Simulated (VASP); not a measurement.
# Zr2H3Pd (I4/mmm) in VASP: single point with PBEsol

Aim: the single point of Zr2H3Pd with PBEsol.

All numbers are computed with VASP 6.6.1; they aren't measurements. Logs are shortened: lines on timing, memory, paths and dates and some standing lists are left out, and cuts for length are marked.

## (1) The cell of the first run

Symmetry: I4/mmm, No. 139, tetragonal system. The conventional cell has a = 3.207 Å, b = 3.207 Å, c = 13.400 Å, α = 90.00°, β = 90.00°, γ = 90.00°. Within 2.6 Å of Zr (site symmetry 4mm) lie 5 H at 1.97 to 2.12 Å. Within 2.6 Å of H (site symmetry 4/mmm) lie 2 Zr at 1.97 Å and 4 Pd at 2.27 Å. Within 2.8 Å of H (site symmetry -4m2) lie 4 Zr at 2.12 Å and 4 H at 2.27 Å. Within 3.0 Å of Pd (site symmetry 4/mmm) lie 4 H at 2.27 Å.

## (2) Single point, PBEsol

File INCAR:

```
PREC     = Accurate       # precision mode
ENCUT    = 520            # plane-wave cutoff, eV
EDIFF    = 1E-7           # SCF threshold, eV
ISMEAR   = 1              # smearing method
SIGMA    = 0.15           # smearing width, eV
LREAL    = False          # projectors in reciprocal space
LASPH    = True           # aspherical terms in the spheres
NELM     = 60             # most SCF steps
ALGO     = Normal         # electronic algorithm
ISIF     = 2              # what is computed and relaxed
LWAVE    = False          # write WAVECAR
LCHARG   = True           # write CHGCAR
GGA      = PS             # functional
LELF     = True           # ELF
LVHAR    = True         
NBANDS   = 28             # bands
```

File KPOINTS:

```
Automatic mesh
0
Gamma
  10 10 10
```

File POSCAR:

```
Zr2H3Pd
1.0
   -1.6033930000      1.6033930000      6.7000100000
    1.6033930000     -1.6033930000      6.7000100000
    1.6033930000      1.6033930000     -6.7000100000
Zr H Pd
2 3 1
Direct
    0.6470620000      0.6470620000      0.0000000000
    0.3529380000      0.3529380000      0.0000000000
    0.5000000000      0.5000000000      0.0000000000
    0.7500000000      0.2500000000      0.5000000000
    0.2500000000      0.7500000000      0.5000000000
    0.0000000000      0.0000000000      0.0000000000
```

Potentials or basis: VASP PAW PBE potentials, release 64 (Zr_sv, H, Pd).

The run is started by

```sh
cat potpaw_PBE.64/Zr_sv/POTCAR potpaw_PBE.64/H/POTCAR potpaw_PBE.64/Pd/POTCAR > POTCAR
mpirun -np 1 vasp_std > vasp.out
```

OUTCAR:

```text
PREC = Accurate
   ENCUT = 520
   EDIFF = 1E-7
   ISMEAR = 1
   LREAL = False
   LASPH = True
   NELM = 60
   ISIF = 2
   GGA = PS

 ion  position               nearest neighbor table
   1  0.647  0.647  0.000-   3 1.97   4 2.12   5 2.12   4 2.12   5 2.12   6 3.00   6 3.00   6 3.00
                             6 3.00   2 3.57   2 3.57   2 3.57   2 3.57
   2  0.353  0.353  0.000-   3 1.97   4 2.12   5 2.12   5 2.12   4 2.12   6 3.00   6 3.00   6 3.00
                             6 3.00   1 3.57   1 3.57   1 3.57   1 3.57
   3  0.500  0.500  0.000-   1 1.97   2 1.97
   4  0.750  0.250  0.500-   1 2.12   2 2.12   2 2.12   1 2.12
   5  0.250  0.750  0.500-   1 2.12   2 2.12   2 2.12   1 2.12
   6  0.000  0.000  0.000-   1 3.00   1 3.00   1 3.00   2 3.00   1 3.00   2 3.00   2 3.00   2 3.00

  LATTYP: Found a body centered tetragonal cell.
 ALAT       =     3.2067860000
 C/A-ratio  =     4.1786449111

  Lattice vectors:

 A1 = (  -1.6033930000,   1.6033930000,   6.7000100000)
 A2 = (   1.6033930000,  -1.6033930000,   6.7000100000)
 A3 = (   1.6033930000,   1.6033930000,  -6.7000100000)

Analysis of symmetry for initial positions (statically):
=====================================================================
 Subroutine PRICEL returns:
 Original cell was already a primitive cell.

 Routine SETGRP: Setting up the symmetry group for a
 body centered tetragonal supercell.

 Subroutine GETGRP returns: Found 16 space group operations
 (whereof 16 operations were pure point group operations)
 out of a pool of 16 trial point group operations.

The static configuration has the point symmetry D_4h.

Analysis of symmetry for dynamics (positions and initial velocities):
=====================================================================
 Subroutine PRICEL returns:
 Original cell was already a primitive cell.

 Routine SETGRP: Setting up the symmetry group for a
 body centered tetragonal supercell.

 Subroutine GETGRP returns: Found 16 space group operations
 (whereof 16 operations were pure point group operations)
 out of a pool of 16 trial point group operations.

The dynamic configuration has the point symmetry D_4h.

 Subroutine INISYM returns: Found 16 space group operations
 (whereof 16 operations are pure point group operations),
 and found     1 'primitive' translations

----------------------------------------------------------------------------------------

                                     Primitive cell

  volume of cell :      68.8994

  direct lattice vectors                    reciprocal lattice vectors
    -1.603393000  1.603393000  6.700010000     0.000000000  0.311838707  0.074626754
     1.603393000 -1.603393000  6.700010000     0.311838707  0.000000000  0.074626754
     1.603393000  1.603393000 -6.700010000     0.311838707  0.311838707  0.000000000

  length of vectors
     7.073321159  7.073321159  7.073321159     0.320643933  0.320643933  0.441006529

  position of ions in fractional coordinates (direct lattice)
     0.647062000  0.647062000  0.000000000
     0.352938000  0.352938000  0.000000000
     0.500000000  0.500000000  0.000000000
     0.750000000  0.250000000  0.500000000
     0.250000000  0.750000000  0.500000000
     0.000000000  0.000000000  0.000000000

  ion indices of the primitive-cell ions
   primitive index   ion index
                 1           1
                 2           2
                 3           3
                 4           4
                 5           5
                 6           6

----------------------------------------------------------------------------------------

 KPOINTS: Automatic mesh

Automatic generation of k-mesh.
 Grid dimensions read from file:
 generate k-points for:   10   10   10

 Generating k-lattice:

  Cartesian coordinates                     Fractional coordinates (reciprocal lattice)
     0.000000000  0.031183871  0.007462675     0.100000000  0.000000000 -0.000000000
     0.031183871  0.000000000  0.007462675     0.000000000  0.100000000 -0.000000000
     0.031183871  0.031183871  0.000000000     0.000000000  0.000000000  0.100000000

  Length of vectors
     0.032064393  0.032064393  0.044100653

  Shift w.r.t. Gamma in fractional coordinates (k-lattice)
     0.000000000  0.000000000  0.000000000

 Subroutine IBZKPT returns following result:
 ===========================================

 Found    102 irreducible k-points:

 Following reciprocal coordinates:
            Coordinates               Weight
  0.000000  0.000000  0.000000      1.000000
  0.100000 -0.000000  0.000000      8.000000
  0.200000 -0.000000  0.000000      8.000000
  0.300000  0.000000  0.000000      8.000000
  0.400000 -0.000000  0.000000      8.000000
  0.500000  0.000000  0.000000      4.000000
[... 16 lines left out ...]
  0.300000  0.300000  0.000000      8.000000
  0.400000  0.300000  0.000000     16.000000
 [... further k-points ...]
   k-points           NKPTS =    102   k-points in BZ     NKDIM =    102   number of bands    NBANDS=     28
   number of dos      NEDOS =    301   number of ions     NIONS =      6
   total plane-waves  NPLWV = 157464
   dimension x,y,z NGX =    54 NGY =   54 NGZ =   54
   dimension x,y,z NGXF=   108 NGYF=  108 NGZF=  108
   ions per type =               2   3   1
   NGX,Y,Z   is equivalent  to a cutoff of  12.69, 12.69, 12.69 a.u.
   NGXF,Y,Z  is equivalent  to a cutoff of  25.38, 25.38, 25.38 a.u.
 SYSTEM =  unknown system
   PREC   = accura    normal or accurate (medium, high low for compatibility)
   ISTART =      0    job   : 0-new  1-cont  2-samecut
   ICHARG =      2    charge: 1-file 2-atom 10-const
   ISPIN  =      1    spin polarized calculation?
   LNONCOLLINEAR =      F non collinear calculations
   LSORBIT =      F    spin-orbit coupling
   LASPH  =      T    aspherical Exc in radial PAW
   ENCUT  =  520.0 eV  38.22 Ry    6.18 a.u.  13.15 13.15 13.15*2*pi/ulx,y,z
   NELM   =     60;   NELMIN=  2; NELMDL= -5     # of ELM steps
   EDIFF  = 0.1E-06   stopping-criterion for ELM
   LREAL  =      F    real-space projection
   EDIFFG = 0.1E-05   stopping-criterion for IOM
   NSW    =      0    number of steps for IOM
   IBRION =     -1    ionic relax: 0-MD 1-quasi-New 2-CG
   NFREE  =      0    steps in history (QN), initial steepest desc. (CG)
   ISIF   =      2    stress and relaxation
   ISYM   =      2    0-nonsym 1-usesym 2-fastsym
   POTIM  = 0.5000    time-step for ionic-motion
   TEBEG  =    0.0;   TEEND  =   0.0 temperature during run
   PSTRESS=    0.0 pullay stress
   NELECT =      37.0000    total number of electrons
   NUPDOWN=      -1.0000    fix difference up-down
   EMIN   =  10.00;   EMAX   =-10.00  energy-range for DOS
   EFERMI =   0.00;   METHOD = LEGACY
   ISMEAR =     1;   SIGMA  =   0.15  broadening in eV -4-tet -1-fermi 0-gaus
   EFERMI_NEDOS =   21; number of points for ismear=-14 and -15
   IALGO  =     38    algorithm
   IMIX   =      4    mixing-type and parameters
     AMIX     =   0.40;   BMIX     =  1.00
     AMIX_MAG =   1.60;   BMIX_MAG =  1.00
  volume/ion in A,a.u.               =      11.48        77.49
  Fermi-wavevector in a.u.,A,eV,Ry     =   1.330670  2.514601 24.091589  1.770682
  Thomas-Fermi vector in A             =   2.459739
   LORBIT       =      0    0 simple, 1 ext, 2 COOP (PROOUT), +10 PAW based schemes
   GGA     = PS    functional components
   LHFCALC =     F    Hartree Fock is set to
   AEXX    =    0.0000 exact exchange contribution
   IVDW    =     0    specifies the selected vdW correction
   LEPSILON=     F    determine dielectric tensor
   LRPA    =     F    only Hartree local field effects (RPA)
 non-spin polarized calculation
 Methfessel and Paxton  Order N= 1 SIGMA  =   0.15
  energy-cutoff  :      520.00
  volume of cell :       68.90
 maximum number of plane-waves:      1888
 NGX is ok and might be reduce to    54
   NGX = 27   NGY = 27   NGZ = 27

 number of electron      37.0000002 magnetization

 Free energy of the ion-electron system (eV)
  ---------------------------------------------------
  ext. energy  EPLUGINS =         0.00000000
  ---------------------------------------------------
  free energy    TOTEN  =       -36.42532020 eV

  energy without entropy =      -36.42587651  energy(sigma->0) =      -36.42550564

 E-fermi :   8.6241     XC(G=0): -11.6964

 val. band max:        8.6185654193   @ k =  -0.1000  -0.4000   0.1000
 cond. band min:       8.6338867413   @ k =   0.4000   0.2000   0.1000
 fundamental gap:      0.0153213220
 Fermi energy:         8.6240621627

 k-point     1 :       0.0000    0.0000    0.0000
  band No.  band energies     occupation
      1     -40.4103      2.00000
      2     -40.3782      2.00000
      3     -18.7623      2.00000
      4     -18.4164      2.00000
      5     -18.2038      2.00000
      6     -18.2038      2.00000
[... 20 lines left out ...]
     27      12.6272      0.00000
     28      16.1738      0.00000

 k-point     2 :       0.1000   -0.0000    0.0000
  band No.  band energies     occupation
      1     -40.4049      2.00000
      2     -40.3744      2.00000
      3     -18.7487      2.00000
      4     -18.4208      2.00000
      5     -18.2526      2.00000
      6     -18.2067      2.00000
[... 20 lines left out ...]
     27      13.0869      0.00000
     28      15.9661      0.00000

 k-point     3 :       0.2000   -0.0000    0.0000
  band No.  band energies     occupation
      1     -40.3906      2.00000
      2     -40.3648      2.00000
      3     -18.7138      2.00000
      4     -18.4526      2.00000
      5     -18.3600      2.00000
      6     -18.3407      2.00000
[... 20 lines left out ...]
     27      13.9699      0.00000
     28      15.5482      0.00000

 k-point     4 :       0.3000    0.0000    0.0000
  band No.  band energies     occupation
      1     -40.3723      2.00000
      2     -40.3535      2.00000
      3     -18.6838      2.00000
      4     -18.5769      2.00000
      5     -18.4834      2.00000
      6     -18.4089      2.00000
[... 20 lines left out ...]
     27      14.1834      0.00000
     28      15.4046      0.00000

 k-point     5 :       0.4000   -0.0000    0.0000
  band No.  band energies     occupation
      1     -40.3558      2.00000
      2     -40.3458      2.00000
      3     -18.7182      2.00000
      4     -18.7004      2.00000
      5     -18.5235      2.00000
      6     -18.4351      2.00000
[... 20 lines left out ...]
     27      14.3770      0.00000
     28      15.2822      0.00000

 k-point     6 :       0.5000    0.0000    0.0000
  band No.  band energies     occupation
      1     -40.3473      2.00000
      2     -40.3451      2.00000
      3     -18.7505      2.00000
      4     -18.7500      2.00000
      5     -18.5070      2.00000
      6     -18.4539      2.00000
[... 463 lines left out ...]
      5     -18.4752      2.00000
      6     -18.4128      2.00000
[... 20 lines left out ...]
     27      15.1508      0.00000
     28      15.4334      0.00000

 k-point    22 :      -0.2000    0.2000    0.0000
  band No.  band energies     occupation
      1     -40.3722      2.00000
      2     -40.3504      2.00000
      3     -18.6784      2.00000
      4     -18.4399      2.00000
      5     -18.3829      2.00000
      6     -18.3488      2.00000
[... 20 lines left out ...]
     27      15.0328      0.00000
     28      15.6290      0.00000

 k-point    23 :       0.3000    0.3000    0.0000
  band No.  band energies     occupation
      1     -40.3369      2.00000
      2     -40.3272      2.00000
      3     -18.6093      2.00000
      4     -18.5389      2.00000
      5     -18.5166      2.00000
      6     -18.4587      2.00000
[... 20 lines left out ...]
     27      14.4289      0.00000
     28      15.4244      0.00000

 k-point    24 :       0.4000    0.3000    0.0000
  band No.  band energies     occupation
      1     -40.3224      2.00000
      2     -40.3180      2.00000
      3     -18.6572      2.00000
      4     -18.6499      2.00000
      5     -18.5004      2.00000
      6     -18.4732      2.00000
[... 20 lines left out ...]
     27      14.5935      0.00000
     28      15.7298      0.00000

 [... further k-points ...]

------------------------ aborting loop because EDIFF is reached ----------------------------------------

  FORCE on cell =-STRESS in cart. coord.  units (eV):
  Direction    XX          YY          ZZ          XY          YZ          ZX
  --------------------------------------------------------------------------------------
  -------------------------------------------------------------------------------------
  Total       -2.6578967     -2.6578967     -2.2838008      0.0000000     -0.0000000      0.0000000
  in kB      -61.8063752    -61.8063752    -53.1071980      0.0000000     -0.0000000      0.0000000
  external PRESSURE =     -58.9066495 kB  Pullay stress =       0.0000000 kB

 VOLUME and BASIS-vectors are now :
 -----------------------------------------------------------------------------
  energy-cutoff  :      520.00
  volume of cell :       68.90
      direct lattice vectors                 reciprocal lattice vectors
    -1.603393000  1.603393000  6.700010000     0.000000000  0.311838707  0.074626754
     1.603393000 -1.603393000  6.700010000     0.311838707  0.000000000  0.074626754
     1.603393000  1.603393000 -6.700010000     0.311838707  0.311838707  0.000000000

 POSITION                                       TOTAL-FORCE (eV/Angst)
 -----------------------------------------------------------------------------------
      0.00000      0.00000      8.67064         0.000000      0.000000     -0.108396
      0.00000      0.00000      4.72938        -0.000000     -0.000000      0.108396
      0.00000      0.00000      6.70001        -0.000000     -0.000000      0.000000
      0.00000      1.60339      3.35000        -0.000000     -0.000000      0.000000
      1.60339      0.00000      3.35000        -0.000000     -0.000000      0.000000
      0.00000      0.00000      0.00000        -0.000000     -0.000000      0.000000
 -----------------------------------------------------------------------------------
    total drift:                                0.000000     -0.000000      0.000000

  FREE ENERGIE OF THE ION-ELECTRON SYSTEM (eV)
  ---------------------------------------------------
  free  energy   TOTEN  =       -36.4253201998 eV

  energy  without entropy=      -36.4258765114  energy(sigma->0) =      -36.42550564
```

It took 9.7 min on 1 thread of AMD EPYC 7R13 (Zen 3), shared host; peak memory 0.5 GiB.

What came out:

```
Free energy   : -36.4253 eV
Pressure      : -5.9 GPa
Largest force : 0.108 eV/Å
```

Forces in eV/Å, atoms in the order of the input:
```
Zr   0.000  0.000 -0.108
Zr   0.000  0.000  0.108
H    0.000  0.000  0.000
H    0.000  0.000  0.000
H    0.000  0.000  0.000
Pd   0.000  0.000  0.000
```

Stress tensor (GPa, compression positive):
```
-6.18  0.00  0.00
 0.00 -6.18  0.00
 0.00  0.00 -5.31
```

Levels at points of the mesh, in eV from the Fermi level:
| k point | band 16 | band 17 | band 18 | band 19 | band 20 | band 21 | band 22 | band 23 |
| --- | --- | --- | --- | --- | --- | --- | --- | --- |
| (0.00, 0.00, 0.00) | -2.71 | -2.33 | -0.52 | -0.02 | 1.70 | 1.70 | 1.80 | 2.43 |
| (0.50, 0.00, 0.00) | -2.71 | -1.00 | -0.64 | -0.27 | 0.29 | 1.39 | 1.95 | 2.89 |
| (0.50, 0.50, 0.00) | -1.59 | -0.93 | -0.80 | 0.07 | 0.40 | 2.13 | 2.71 | 3.89 |
| (0.50, 0.50, 0.50) | -2.33 | -1.01 | -0.96 | -0.86 | 1.01 | 1.01 | 2.58 | 3.66 |

Caveat: the PAW data sets were made with another functional, which shifts forces and pressure a little.
